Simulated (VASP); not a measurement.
# TaGa3 (I4/mmm) in VASP: single point with PBEsol

Aim: the single point of TaGa3 with PBEsol.

Everything below comes from runs of VASP 6.6.1. Logs are shortened: lines on timing, memory, paths and dates and some standing lists are left out, and cuts for length are marked.

### Step 1. The cell of the first run

Symmetry: I4/mmm, No. 139, tetragonal system. Conventional cell: a = 3.771 Å, b = 3.771 Å, c = 8.646 Å, α = 90.00°, β = 90.00°, γ = 90.00°. Ta (site symmetry 4/mmm) has 12 Ga at 2.67 to 2.87 Å within 3.5 Å. Ga (site symmetry -4m2) has 8 Ga at 2.67 to 2.87 Å and 4 Ta at 2.87 Å within 3.5 Å. Ga (site symmetry 4/mmm) has 4 Ta at 2.67 Å and 8 Ga at 2.87 Å within 3.5 Å.

### Step 2. Single point, PBEsol (15.36 Å³/atom)

Input file INCAR:

```
ALGO = Normal ; EDIFF = 1E-7
ENCUT = 520 ; GGA = PS
ISIF = 2 ; ISMEAR = -1
LASPH = T ; LCHARG = F
LREAL = F ; LWAVE = F
NBANDS = 33 ; NELM = 60
PREC = Accurate ; SIGMA = 0.05
```

Input file KPOINTS:

```
k-points
0
Gamma
  14 14 14
```

Input file POSCAR:

```
TaGa3
1.0
   -1.8852613611      1.8852613611      4.3227910662
    1.8852613611     -1.8852613611      4.3227910662
    1.8852613611      1.8852613611     -4.3227910662
Ta Ga
1 3
Direct
    0.0000000000      0.0000000000      0.0000000000
    0.7500000000      0.2500000000      0.5000000000
    0.2500000000      0.7500000000      0.5000000000
    0.5000000000      0.5000000000      0.0000000000
```

Potentials or basis: VASP PAW PBE potentials, release 64 (Ta_pv, Ga_d).

Run with:

```sh
> cat potpaw_PBE.64/Ta_pv/POTCAR potpaw_PBE.64/Ga_d/POTCAR > POTCAR
> mpirun -np 1 vasp_std > vasp.out
```

OUTCAR:

```text
EDIFF = 1E-7
   ENCUT = 520
   GGA = PS
   ISIF = 2
   ISMEAR = -1
   LASPH = T
   LREAL = F
   NELM = 60
   PREC = Accurate

 ion  position               nearest neighbor table
   1  0.000  0.000  0.000-   4 2.67   4 2.67   4 2.67   4 2.67   3 2.87   2 2.87   3 2.87   3 2.87
                             2 2.87   2 2.87   3 2.87   2 2.87
   2  0.750  0.250  0.500-   3 2.67   3 2.67   3 2.67   3 2.67   4 2.87   1 2.87   4 2.87   1 2.87
                             4 2.87   4 2.87   1 2.87   1 2.87
   3  0.250  0.750  0.500-   2 2.67   2 2.67   2 2.67   2 2.67   4 2.87   1 2.87   4 2.87   4 2.87
                             1 2.87   1 2.87   4 2.87   1 2.87
   4  0.500  0.500  0.000-   1 2.67   1 2.67   1 2.67   1 2.67   3 2.87   2 2.87   3 2.87   2 2.87
                             3 2.87   3 2.87   2 2.87   2 2.87

  LATTYP: Found a body centered tetragonal cell.
 ALAT       =     3.7705227222
 C/A-ratio  =     2.2929399368

  Lattice vectors:

 A1 = (  -1.8852613611,   1.8852613611,   4.3227910662)
 A2 = (   1.8852613611,  -1.8852613611,   4.3227910662)
 A3 = (   1.8852613611,   1.8852613611,  -4.3227910662)

Analysis of symmetry for initial positions (statically):
=====================================================================
 Subroutine PRICEL returns:
 Original cell was already a primitive cell.

 Routine SETGRP: Setting up the symmetry group for a
 body centered tetragonal supercell.

 Subroutine GETGRP returns: Found 16 space group operations
 (whereof 16 operations were pure point group operations)
 out of a pool of 16 trial point group operations.

The static configuration has the point symmetry D_4h.

Analysis of symmetry for dynamics (positions and initial velocities):
=====================================================================
 Subroutine PRICEL returns:
 Original cell was already a primitive cell.

 Routine SETGRP: Setting up the symmetry group for a
 body centered tetragonal supercell.

 Subroutine GETGRP returns: Found 16 space group operations
 (whereof 16 operations were pure point group operations)
 out of a pool of 16 trial point group operations.

The dynamic configuration has the point symmetry D_4h.

 Subroutine INISYM returns: Found 16 space group operations
 (whereof 16 operations are pure point group operations),
 and found     1 'primitive' translations

----------------------------------------------------------------------------------------

                                     Primitive cell

  volume of cell :      61.4564

  direct lattice vectors                    reciprocal lattice vectors
    -1.885261361  1.885261361  4.322791066     0.000000000  0.265215216  0.115666011
     1.885261361 -1.885261361  4.322791066     0.265215216  0.000000000  0.115666011
     1.885261361  1.885261361 -4.322791066     0.265215216  0.265215216  0.000000000

  length of vectors
     5.078872257  5.078872257  5.078872257     0.289340176  0.289340176  0.375070956

  position of ions in fractional coordinates (direct lattice)
     0.000000000  0.000000000  0.000000000
     0.750000000  0.250000000  0.500000000
     0.250000000  0.750000000  0.500000000
     0.500000000  0.500000000  0.000000000

  ion indices of the primitive-cell ions
   primitive index   ion index
                 1           1
                 2           2
                 3           3
                 4           4

----------------------------------------------------------------------------------------

 KPOINTS: k-points

Automatic generation of k-mesh.
 Grid dimensions read from file:
 generate k-points for:   14   14   14

 Generating k-lattice:

  Cartesian coordinates                     Fractional coordinates (reciprocal lattice)
     0.000000000  0.018943944  0.008261858     0.071428571 -0.000000000  0.000000000
     0.018943944  0.000000000  0.008261858    -0.000000000  0.071428571  0.000000000
     0.018943944  0.018943944  0.000000000     0.000000000  0.000000000  0.071428571

  Length of vectors
     0.020667155  0.020667155  0.026790783

  Shift w.r.t. Gamma in fractional coordinates (k-lattice)
     0.000000000  0.000000000  0.000000000

 Subroutine IBZKPT returns following result:
 ===========================================

 Found    244 irreducible k-points:

 Following reciprocal coordinates:
            Coordinates               Weight
  0.000000  0.000000  0.000000      1.000000
  0.071429 -0.000000  0.000000      8.000000
  0.142857  0.000000  0.000000      8.000000
  0.214286 -0.000000  0.000000      8.000000
  0.285714 -0.000000  0.000000      8.000000
  0.357143 -0.000000  0.000000      8.000000
[... 16 lines left out ...]
  0.214286  0.142857  0.000000     16.000000
  0.285714  0.142857  0.000000     16.000000
 [... further k-points ...]
   k-points           NKPTS =    244   k-points in BZ     NKDIM =    244   number of bands    NBANDS=     33
   number of dos      NEDOS =    301   number of ions     NIONS =      4
   total plane-waves  NPLWV =  64000
   dimension x,y,z NGX =    40 NGY =   40 NGZ =   40
   dimension x,y,z NGXF=    80 NGYF=   80 NGZF=   80
   ions per type =               1   3
   NGX,Y,Z   is equivalent  to a cutoff of  13.09, 13.09, 13.09 a.u.
   NGXF,Y,Z  is equivalent  to a cutoff of  26.19, 26.19, 26.19 a.u.
 SYSTEM =  unknown system
   PREC   = accura    normal or accurate (medium, high low for compatibility)
   ISTART =      0    job   : 0-new  1-cont  2-samecut
   ICHARG =      2    charge: 1-file 2-atom 10-const
   ISPIN  =      1    spin polarized calculation?
   LNONCOLLINEAR =      F non collinear calculations
   LSORBIT =      F    spin-orbit coupling
   LASPH  =      T    aspherical Exc in radial PAW
   ENCUT  =  520.0 eV  38.22 Ry    6.18 a.u.   9.44  9.44  9.44*2*pi/ulx,y,z
   NELM   =     60;   NELMIN=  2; NELMDL= -5     # of ELM steps
   EDIFF  = 0.1E-06   stopping-criterion for ELM
   LREAL  =      F    real-space projection
   EDIFFG = 0.1E-05   stopping-criterion for IOM
   NSW    =      0    number of steps for IOM
   IBRION =     -1    ionic relax: 0-MD 1-quasi-New 2-CG
   NFREE  =      0    steps in history (QN), initial steepest desc. (CG)
   ISIF   =      2    stress and relaxation
   ISYM   =      2    0-nonsym 1-usesym 2-fastsym
   POTIM  = 0.5000    time-step for ionic-motion
   TEBEG  =    0.0;   TEEND  =   0.0 temperature during run
   PSTRESS=    0.0 pullay stress
   NELECT =      50.0000    total number of electrons
   NUPDOWN=      -1.0000    fix difference up-down
   EMIN   =  10.00;   EMAX   =-10.00  energy-range for DOS
   EFERMI =   0.00;   METHOD = LEGACY
   ISMEAR =    -1;   SIGMA  =   0.05  broadening in eV -4-tet -1-fermi 0-gaus
   EFERMI_NEDOS =   21; number of points for ismear=-14 and -15
   IALGO  =     38    algorithm
   IMIX   =      4    mixing-type and parameters
     AMIX     =   0.40;   BMIX     =  1.00
     AMIX_MAG =   1.60;   BMIX_MAG =  1.00
  volume/ion in A,a.u.               =      15.36       103.68
  Fermi-wavevector in a.u.,A,eV,Ry     =   1.528302  2.888071 31.779203  2.335706
  Thomas-Fermi vector in A             =   2.636079
   LORBIT       =      0    0 simple, 1 ext, 2 COOP (PROOUT), +10 PAW based schemes
   GGA     = PS    functional components
   LHFCALC =     F    Hartree Fock is set to
   AEXX    =    0.0000 exact exchange contribution
   IVDW    =     0    specifies the selected vdW correction
   LEPSILON=     F    determine dielectric tensor
   LRPA    =     F    only Hartree local field effects (RPA)
 non-spin polarized calculation
  energy-cutoff  :      520.00
  volume of cell :       61.46
 maximum number of plane-waves:      1671
 NGX is ok and might be reduce to    40
   NGX = 19   NGY = 19   NGZ = 19

 number of electron      49.9999999 magnetization

 Free energy of the ion-electron system (eV)
  ---------------------------------------------------
  ext. energy  EPLUGINS =         0.00000000
  ---------------------------------------------------
  free energy    TOTEN  =       -23.51153969 eV

  energy without entropy =      -23.50455866  energy(sigma->0) =      -23.50804918

 E-fermi :   7.8364     XC(G=0): -12.6000

 val. band max:        7.8298987499   @ k =   0.0714  -0.0000   0.0000
 cond. band min:       7.8367914112   @ k =   0.5000   0.5000   0.3571
 fundamental gap:      0.0068926613
 Fermi energy:         7.8363696296

 k-point     1 :       0.0000    0.0000    0.0000
  band No.  band energies     occupation
      1     -27.0395      2.00000
      2     -27.0395      2.00000
      3     -26.8506      2.00000
      4      -7.8544      2.00000
      5      -7.7526      2.00000
      6      -7.7113      2.00000
[... 25 lines left out ...]
     32      12.2239      0.00000
     33      12.9381      0.00000

 k-point     2 :       0.0714   -0.0000    0.0000
  band No.  band energies     occupation
      1     -27.0426      2.00000
      2     -27.0393      2.00000
      3     -26.8505      2.00000
      4      -7.8460      2.00000
      5      -7.7491      2.00000
      6      -7.7040      2.00000
[... 25 lines left out ...]
     32      12.6836      0.00000
     33      13.4062      0.00000

 k-point     3 :       0.1429    0.0000    0.0000
  band No.  band energies     occupation
      1     -27.0513      2.00000
      2     -27.0390      2.00000
      3     -26.8501      2.00000
      4      -7.8214      2.00000
      5      -7.7403      2.00000
      6      -7.6831      2.00000
[... 25 lines left out ...]
     32      13.2301      0.00000
     33      14.4810      0.00000

 k-point     4 :       0.2143   -0.0000    0.0000
  band No.  band energies     occupation
      1     -27.0638      2.00000
      2     -27.0385      2.00000
      3     -26.8495      2.00000
      4      -7.7819      2.00000
      5      -7.7298      2.00000
      6      -7.6538      2.00000
[... 25 lines left out ...]
     32      13.3541      0.00000
     33      14.8046      0.00000

 k-point     5 :       0.2857   -0.0000    0.0000
  band No.  band energies     occupation
      1     -27.0777      2.00000
      2     -27.0380      2.00000
      3     -26.8488      2.00000
      4      -7.7301      2.00000
      5      -7.7205      2.00000
      6      -7.6618      2.00000
[... 604 lines left out ...]
 k-point    22 :       0.1429    0.1429    0.0000
  band No.  band energies     occupation
      1     -27.0518      2.00000
      2     -27.0492      2.00000
      3     -26.8499      2.00000
      4      -7.8011      2.00000
      5      -7.7377      2.00000
      6      -7.6605      2.00000
[... 25 lines left out ...]
     32      12.9685      0.00000
     33      14.8779      0.00000

 k-point    23 :       0.2143    0.1429    0.0000
  band No.  band energies     occupation
      1     -27.0630      2.00000
      2     -27.0496      2.00000
      3     -26.8493      2.00000
      4      -7.7761      2.00000
      5      -7.7331      2.00000
      6      -7.6699      2.00000
[... 25 lines left out ...]
     32      13.3592      0.00000
     33      14.5952      0.00000

 k-point    24 :       0.2857    0.1429    0.0000
  band No.  band energies     occupation
      1     -27.0764      2.00000
      2     -27.0488      2.00000
      3     -26.8485      2.00000
      4      -7.7435      2.00000
      5      -7.7249      2.00000
      6      -7.6739      2.00000
[... 25 lines left out ...]
     32      13.9671      0.00000
     33      14.3559      0.00000

 [... further k-points ...]
[... 5 lines left out ...]
  --------------------------------------------------------------------------------------
  -------------------------------------------------------------------------------------
  Total        0.2814985      0.2814985      0.0300540      0.0000000      0.0000000      0.0000000
  in kB        7.3387023      7.3387023      0.7835123      0.0000000      0.0000000      0.0000000
  external PRESSURE =       5.1536390 kB  Pullay stress =       0.0000000 kB

 VOLUME and BASIS-vectors are now :
 -----------------------------------------------------------------------------
  energy-cutoff  :      520.00
  volume of cell :       61.46
      direct lattice vectors                 reciprocal lattice vectors
    -1.885261361  1.885261361  4.322791066     0.000000000  0.265215216  0.115666011
     1.885261361 -1.885261361  4.322791066     0.265215216  0.000000000  0.115666011
     1.885261361  1.885261361 -4.322791066     0.265215216  0.265215216  0.000000000

 POSITION                                       TOTAL-FORCE (eV/Angst)
 -----------------------------------------------------------------------------------
      0.00000      0.00000      0.00000         0.000000     -0.000000     -0.000000
     -0.00000      1.88526      2.16140         0.000000      0.000000     -0.000000
      1.88526     -0.00000      2.16140        -0.000000     -0.000000      0.000000
      0.00000      0.00000      4.32279         0.000000     -0.000000     -0.000000
 -----------------------------------------------------------------------------------
    total drift:                               -0.000000     -0.000000      0.000000

  FREE ENERGIE OF THE ION-ELECTRON SYSTEM (eV)
  ---------------------------------------------------
  free  energy   TOTEN  =       -23.5115396880 eV

  energy  without entropy=      -23.5045586629  energy(sigma->0) =      -23.50804918
```

It took 14 min on 1 thread of Intel Xeon 8481C, shared host; peak memory 0.56 GiB.

What came out:

```yaml
Free_energy: -23.5115 eV
Pressure: 0.5 GPa
Band_gap_on_the_k_mesh: zero (bands 25 and 26 overlap by 0.73 eV)
```

Caveat: the PAW data sets were made with another functional, which shifts forces and pressure a little; spin-orbit coupling is left out, which moves the levels of the heavy elements.
